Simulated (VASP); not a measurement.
# Zr2Bi (P4_2/mnm) in VASP: single point with r2SCAN

Aim: the single point of Zr2Bi with r2SCAN.

Everything below comes from runs of VASP 6.6.1. Logs are shortened: lines on timing, memory, paths and dates and some standing lists are left out, and cuts for length are marked.

## 1. The cell of the first run

The structure is tetragonal, space group P4_2/mnm (No. 136). The conventional cell has a = 5.977 Å, b = 5.977 Å, c = 3.648 Å, α = 90.00°, β = 90.00°, γ = 90.00°. Zr (site symmetry m2m) has 3 Bi at 2.50 to 2.51 Å within 3.3 Å. Within 3.3 Å of Bi (site symmetry mmm) lie 6 Zr at 2.50 to 2.51 Å.

## 2. Single point, r2SCAN

POSCAR reads:

```
Zr2Bi
1.0
    5.9767721734      0.0000000000      0.0000000000
    0.0000000000      5.9767721734      0.0000000000
    0.0000000000      0.0000000000      3.6477072298
Zr Bi
4 2
Direct
    0.2954865864      0.2954865864      0.0000000000
    0.7045134136      0.7045134136      0.0000000000
    0.7954865864      0.2045134136      0.5000000000
    0.2045134136      0.7954865864      0.5000000000
    0.0000000000      0.0000000000      0.0000000000
    0.5000000000      0.5000000000      0.5000000000
```

INCAR.step1 reads:

```
ALGO = Normal
EDIFF = 1E-4
ENCUT = 520
GGA = PE
ISMEAR = 0
LASPH = True
LCHARG = False
LREAL = False
LWAVE = True
NBANDS = 48
NELM = 80
PREC = Accurate
SIGMA = 0.1
```

INCAR.step2 reads:

```
ALGO = Normal
EDIFF = 1E-6
ENCUT = 520
ISIF = 2
ISMEAR = 0
ISTART = 1
LASPH = True
LCHARG = False
LMIXTAU = True
LREAL = False
LWAVE = False
METAGGA = R2SCAN
NBANDS = 48
NELM = 80
PREC = Accurate
SIGMA = 0.1
```

KPOINTS reads:

```
k-points
0
Gamma
  4 4 6
```

Potentials or basis: VASP PAW PBE potentials, release 64 (Zr_sv, Bi_d).

Command:

```sh
> cat potpaw_PBE.64/Zr_sv/POTCAR potpaw_PBE.64/Bi_d/POTCAR > POTCAR
> cp INCAR.step1 INCAR
> mpirun -np 1 vasp_std > vasp.out
> cp INCAR.step2 INCAR
> mpirun -np 1 vasp_std > vasp.out
```

OUTCAR:

```text
EDIFF = 1E-6
   ENCUT = 520
   ISIF = 2
   ISMEAR = 0
   ISTART = 1
   LASPH = True
   LREAL = False
   METAGGA = R2SCAN
   NELM = 80
   PREC = Accurate

 ion  position               nearest neighbor table
   1  0.295  0.295  0.000-   5 2.50   6 2.51   6 2.51   2 3.46   4 3.54   3 3.54   4 3.54   3 3.54
                             4 3.54   4 3.54   3 3.54   3 3.54
   2  0.705  0.705  0.000-   5 2.50   6 2.51   6 2.51   1 3.46   4 3.54   3 3.54   4 3.54   3 3.54
                             3 3.54   3 3.54   4 3.54   4 3.54
   3  0.795  0.205  0.500-   6 2.50   5 2.51   5 2.51   4 3.46   1 3.54   1 3.54   2 3.54   2 3.54
                             2 3.54   2 3.54   1 3.54   1 3.54
   4  0.205  0.795  0.500-   6 2.50   5 2.51   5 2.51   3 3.46   1 3.54   1 3.54   2 3.54   2 3.54
                             1 3.54   1 3.54   2 3.54   2 3.54
   5  0.000  0.000  0.000-   1 2.50   2 2.50   3 2.51   4 2.51   3 2.51   4 2.51
   6  0.500  0.500  0.500-   3 2.50   4 2.50   1 2.51   2 2.51   1 2.51   2 2.51

  LATTYP: Found a simple tetragonal cell.
 ALAT       =     5.9767721734
 C/A-ratio  =     0.6103139159

  Lattice vectors:

 A1 = (   5.9767721734,   0.0000000000,   0.0000000000)
 A2 = (   0.0000000000,   5.9767721734,   0.0000000000)
 A3 = (   0.0000000000,   0.0000000000,   3.6477072298)

Analysis of symmetry for initial positions (statically):
=====================================================================
 Subroutine PRICEL returns:
 Original cell was already a primitive cell.

 Routine SETGRP: Setting up the symmetry group for a
 simple tetragonal supercell.

 Subroutine GETGRP returns: Found 16 space group operations
 (whereof  8 operations were pure point group operations)
 out of a pool of 16 trial point group operations.

The static configuration has the point symmetry D_2h.
 The point group associated with its full space group is D_4h.

Analysis of symmetry for dynamics (positions and initial velocities):
=====================================================================
 Subroutine PRICEL returns:
 Original cell was already a primitive cell.

 Routine SETGRP: Setting up the symmetry group for a
 simple tetragonal supercell.

 Subroutine GETGRP returns: Found 16 space group operations
 (whereof  8 operations were pure point group operations)
 out of a pool of 16 trial point group operations.

The dynamic configuration has the point symmetry D_2h.
 The point group associated with its full space group is D_4h.

 Subroutine INISYM returns: Found 16 space group operations
 (whereof  8 operations are pure point group operations),
 and found     1 'primitive' translations

----------------------------------------------------------------------------------------

                                     Primitive cell

  volume of cell :     130.3027

  direct lattice vectors                    reciprocal lattice vectors
     5.976772173  0.000000000  0.000000000     0.167314392  0.000000000  0.000000000
     0.000000000  5.976772173  0.000000000     0.000000000  0.167314392  0.000000000
     0.000000000  0.000000000  3.647707230     0.000000000  0.000000000  0.274144809

  length of vectors
     5.976772173  5.976772173  3.647707230     0.167314392  0.167314392  0.274144809

  position of ions in fractional coordinates (direct lattice)
     0.295486586  0.295486586  0.000000000
     0.704513414  0.704513414  0.000000000
     0.795486586  0.204513414  0.500000000
     0.204513414  0.795486586  0.500000000
     0.000000000  0.000000000  0.000000000
     0.500000000  0.500000000  0.500000000

  ion indices of the primitive-cell ions
   primitive index   ion index
                 1           1
                 2           2
                 3           3
                 4           4
                 5           5
                 6           6

----------------------------------------------------------------------------------------

 KPOINTS: k-points

Automatic generation of k-mesh.
 Grid dimensions read from file:
 generate k-points for:    4    4    6

 Generating k-lattice:

  Cartesian coordinates                     Fractional coordinates (reciprocal lattice)
     0.041828598  0.000000000  0.000000000     0.250000000  0.000000000  0.000000000
     0.000000000  0.041828598  0.000000000     0.000000000  0.250000000  0.000000000
     0.000000000  0.000000000  0.045690801     0.000000000  0.000000000  0.166666667

  Length of vectors
     0.041828598  0.041828598  0.045690801

  Shift w.r.t. Gamma in fractional coordinates (k-lattice)
     0.000000000  0.000000000  0.000000000

 Subroutine IBZKPT returns following result:
 ===========================================

 Found     24 irreducible k-points:

 Following reciprocal coordinates:
            Coordinates               Weight
  0.000000  0.000000  0.000000      1.000000
  0.250000  0.000000  0.000000      4.000000
  0.500000  0.000000  0.000000      2.000000
  0.250000  0.250000  0.000000      4.000000
  0.500000  0.250000  0.000000      4.000000
  0.500000  0.500000  0.000000      1.000000
[... 16 lines left out ...]
  0.500000  0.250000  0.500000      4.000000
  0.500000  0.500000  0.500000      1.000000
   k-points           NKPTS =     24   k-points in BZ     NKDIM =     24   number of bands    NBANDS=     48
   number of dos      NEDOS =    301   number of ions     NIONS =      6
   total plane-waves  NPLWV =  64512
   dimension x,y,z NGX =    48 NGY =   48 NGZ =   28
   dimension x,y,z NGXF=    96 NGYF=   96 NGZF=   56
   ions per type =               4   2
   NGX,Y,Z   is equivalent  to a cutoff of  13.35, 13.35, 12.76 a.u.
   NGXF,Y,Z  is equivalent  to a cutoff of  26.70, 26.70, 25.52 a.u.
 SYSTEM =  unknown system
   PREC   = accura    normal or accurate (medium, high low for compatibility)
   ISTART =      1    job   : 0-new  1-cont  2-samecut
   ICHARG =      0    charge: 1-file 2-atom 10-const
   ISPIN  =      1    spin polarized calculation?
   LNONCOLLINEAR =      F non collinear calculations
   LSORBIT =      F    spin-orbit coupling
   LASPH  =      T    aspherical Exc in radial PAW
   ENCUT  =  520.0 eV  38.22 Ry    6.18 a.u.  11.11 11.11  6.78*2*pi/ulx,y,z
   NELM   =     80;   NELMIN=  2; NELMDL=  0     # of ELM steps
   EDIFF  = 0.1E-05   stopping-criterion for ELM
   LREAL  =      F    real-space projection
   EDIFFG = 0.1E-04   stopping-criterion for IOM
   NSW    =      0    number of steps for IOM
   IBRION =     -1    ionic relax: 0-MD 1-quasi-New 2-CG
   NFREE  =      0    steps in history (QN), initial steepest desc. (CG)
   ISIF   =      2    stress and relaxation
   ISYM   =      2    0-nonsym 1-usesym 2-fastsym
   POTIM  = 0.5000    time-step for ionic-motion
   TEBEG  =    0.0;   TEEND  =   0.0 temperature during run
   PSTRESS=    0.0 pullay stress
   NELECT =      78.0000    total number of electrons
   NUPDOWN=      -1.0000    fix difference up-down
   EMIN   =  10.00;   EMAX   =-10.00  energy-range for DOS
   EFERMI =   0.00;   METHOD = LEGACY
   ISMEAR =     0;   SIGMA  =   0.10  broadening in eV -4-tet -1-fermi 0-gaus
   EFERMI_NEDOS =   21; number of points for ismear=-14 and -15
   IALGO  =     38    algorithm
   IMIX   =      4    mixing-type and parameters
     AMIX     =   0.40;   BMIX     =  1.00
     AMIX_MAG =   1.60;   BMIX_MAG =  1.00
  volume/ion in A,a.u.               =      21.72       146.55
  Fermi-wavevector in a.u.,A,eV,Ry     =   1.379712  2.607278 25.900137  1.903606
  Thomas-Fermi vector in A             =   2.504657
   LORBIT       =      0    0 simple, 1 ext, 2 COOP (PROOUT), +10 PAW based schemes
   METAGGA = R2SCAN    functional components
   LHFCALC =     F    Hartree Fock is set to
   AEXX    =    0.0000 exact exchange contribution
   IVDW    =     0    specifies the selected vdW correction
   LEPSILON=     F    determine dielectric tensor
   LRPA    =     F    only Hartree local field effects (RPA)
 non-spin polarized calculation
 Gauss-broadening in eV      SIGMA  =   0.10
  energy-cutoff  :      520.00
  volume of cell :      130.30
 maximum number of plane-waves:      3574
 NGX is ok and might be reduce to    48
   NGX = 23   NGY = 23   NGZ = 13

 number of electron      78.0000000 magnetization

 Free energy of the ion-electron system (eV)
  ---------------------------------------------------
  ext. energy  EPLUGINS =         0.00000000
  ---------------------------------------------------
  free energy    TOTEN  =      -197.78400190 eV

  energy without entropy =     -197.77027061  energy(sigma->0) =     -197.77713625

 E-fermi :  10.5776     XC(G=0): -12.3635

 val. band max:       10.5628198931   @ k =   0.2500   0.2500   0.0000
 cond. band min:      10.5967060511   @ k =   0.2500   0.2500   0.3333
 fundamental gap:      0.0338861580
 Fermi energy:        10.5775597566

 k-point     1 :       0.0000    0.0000    0.0000
  band No.  band energies     occupation
      1     -40.0539      2.00000
      2     -39.9958      2.00000
      3     -39.9958      2.00000
      4     -39.9875      2.00000
      5     -18.4127      2.00000
      6     -18.2851      2.00000
[... 40 lines left out ...]
     47      13.5575      0.00000
     48      14.0943      0.00000

 k-point     2 :       0.2500    0.0000    0.0000
  band No.  band energies     occupation
      1     -40.0461      2.00000
      2     -40.0063      2.00000
      3     -39.9940      2.00000
      4     -39.9868      2.00000
      5     -18.3288      2.00000
      6     -18.2252      2.00000
[... 40 lines left out ...]
     47      12.9856      0.00000
     48      13.7224      0.00000

 k-point     3 :       0.5000    0.0000    0.0000
  band No.  band energies     occupation
      1     -40.0269      2.00000
      2     -40.0269      2.00000
      3     -39.9898      2.00000
      4     -39.9898      2.00000
      5     -18.1513      2.00000
      6     -18.1513      2.00000
[... 40 lines left out ...]
     47      13.4172      0.00000
     48      13.4172      0.00000

 k-point     4 :       0.2500    0.2500    0.0000
  band No.  band energies     occupation
      1     -40.0395      2.00000
      2     -40.0092      2.00000
      3     -39.9963      2.00000
      4     -39.9882      2.00000
      5     -18.3554      2.00000
      6     -18.1416      2.00000
[... 958 lines left out ...]
     47      13.9111      0.00000
     48      14.0675      0.00000

 k-point    23 :       0.5000    0.2500    0.5000
  band No.  band energies     occupation
      1     -39.9999      2.00000
      2     -39.9999      2.00000
      3     -39.9932      2.00000
      4     -39.9932      2.00000
      5     -18.2009      2.00000
      6     -18.2009      2.00000
[... 40 lines left out ...]
     47      13.9014      0.00000
     48      13.9015      0.00000

 k-point    24 :       0.5000    0.5000    0.5000
  band No.  band energies     occupation
      1     -40.0012      2.00000
      2     -40.0012      2.00000
      3     -39.9920      2.00000
      4     -39.9920      2.00000
      5     -18.1849      2.00000
      6     -18.1849      2.00000
[... 40 lines left out ...]
     47      13.9445      0.00000
     48      13.9445      0.00000

------------------------ aborting loop because EDIFF is reached ----------------------------------------

  FORCE on cell =-STRESS in cart. coord.  units (eV):
  Direction    XX          YY          ZZ          XY          YZ          ZX
  --------------------------------------------------------------------------------------
  -------------------------------------------------------------------------------------
  Total       44.2004956     44.2004956     49.8260352     -0.0000000      0.0000000      0.0000000
  in kB      543.4809737    543.4809737    612.6515489     -0.0000000      0.0000000      0.0000000
  external PRESSURE =     566.5378321 kB  Pullay stress =       0.0000000 kB

 VOLUME and BASIS-vectors are now :
 -----------------------------------------------------------------------------
  energy-cutoff  :      520.00
  volume of cell :      130.30
      direct lattice vectors                 reciprocal lattice vectors
     5.976772173  0.000000000  0.000000000     0.167314392  0.000000000  0.000000000
     0.000000000  5.976772173  0.000000000     0.000000000  0.167314392  0.000000000
     0.000000000  0.000000000  3.647707230     0.000000000  0.000000000  0.274144809

 POSITION                                       TOTAL-FORCE (eV/Angst)
 -----------------------------------------------------------------------------------
      1.76606      1.76606      0.00000        -0.917089     -0.917089      0.000000
      4.21072      4.21072      0.00000         0.917089      0.917089     -0.000000
      4.75444      1.22233      1.82385        -0.917089      0.917089     -0.000000
      1.22233      4.75444      1.82385         0.917089     -0.917089      0.000000
      0.00000      0.00000      0.00000         0.000000      0.000000      0.000000
      2.98839      2.98839      1.82385         0.000000      0.000000      0.000000
 -----------------------------------------------------------------------------------
    total drift:                               -0.000000      0.000000     -0.000000

  FREE ENERGIE OF THE ION-ELECTRON SYSTEM (eV)
  ---------------------------------------------------
  free  energy   TOTEN  =      -197.7840018960 eV

  energy  without entropy=     -197.7702706079  energy(sigma->0) =     -197.77713625
```

It took 5.8 min on 1 thread of AMD EPYC 9R45 (Zen 5), shared host; peak memory 0.29 GiB.

Results:

```
Free energy            : -197.7840 eV
Pressure               : 56.7 GPa
Largest force          : 1.297 eV/Å
Band gap on the k mesh : zero (bands 39 and 40 overlap by 1.91 eV)
```

Forces in eV/Å, atoms in the order of the input:
```
Zr  -0.917 -0.917  0.000
Zr   0.917  0.917  0.000
Zr  -0.917  0.917  0.000
Zr   0.917 -0.917  0.000
Bi   0.000  0.000  0.000
Bi   0.000  0.000  0.000
```

Stress tensor (GPa, compression positive):
```
54.35  0.00  0.00
 0.00 54.35  0.00
 0.00  0.00 61.27
```

Levels at points of the mesh, in eV from the Fermi level:
```tsv
k point	band 37	band 38	band 39	band 40	band 41	band 42	band 43	band 44
(0.00, 0.00, 0.00)	-0.44	0.29	0.33	0.91	0.93	0.93	1.32	1.32
(0.50, 0.00, 0.00)	-0.79	-0.79	0.98	0.98	1.05	1.05	1.58	1.58
(0.50, 0.50, 0.00)	-1.05	-1.05	0.73	0.73	1.05	1.05	1.12	1.12
(0.00, 0.00, 0.50)	-1.04	-1.04	-0.92	-0.92	1.86	1.86	1.87	1.87
(0.50, 0.00, 0.50)	-1.22	-1.22	-0.74	-0.74	1.81	1.81	2.58	2.58
(0.50, 0.50, 0.50)	-0.81	-0.81	-0.54	-0.54	0.63	0.63	2.14	2.14
```

Caveat: the stress differs along the axes, from 54 to 61 GPa; the PAW data sets were made with another functional, which shifts forces and pressure a little; spin-orbit coupling is left out, which moves the levels of the heavy elements.

The gap in the log of VASP goes by the Fermi energy; the results here count the filled bands.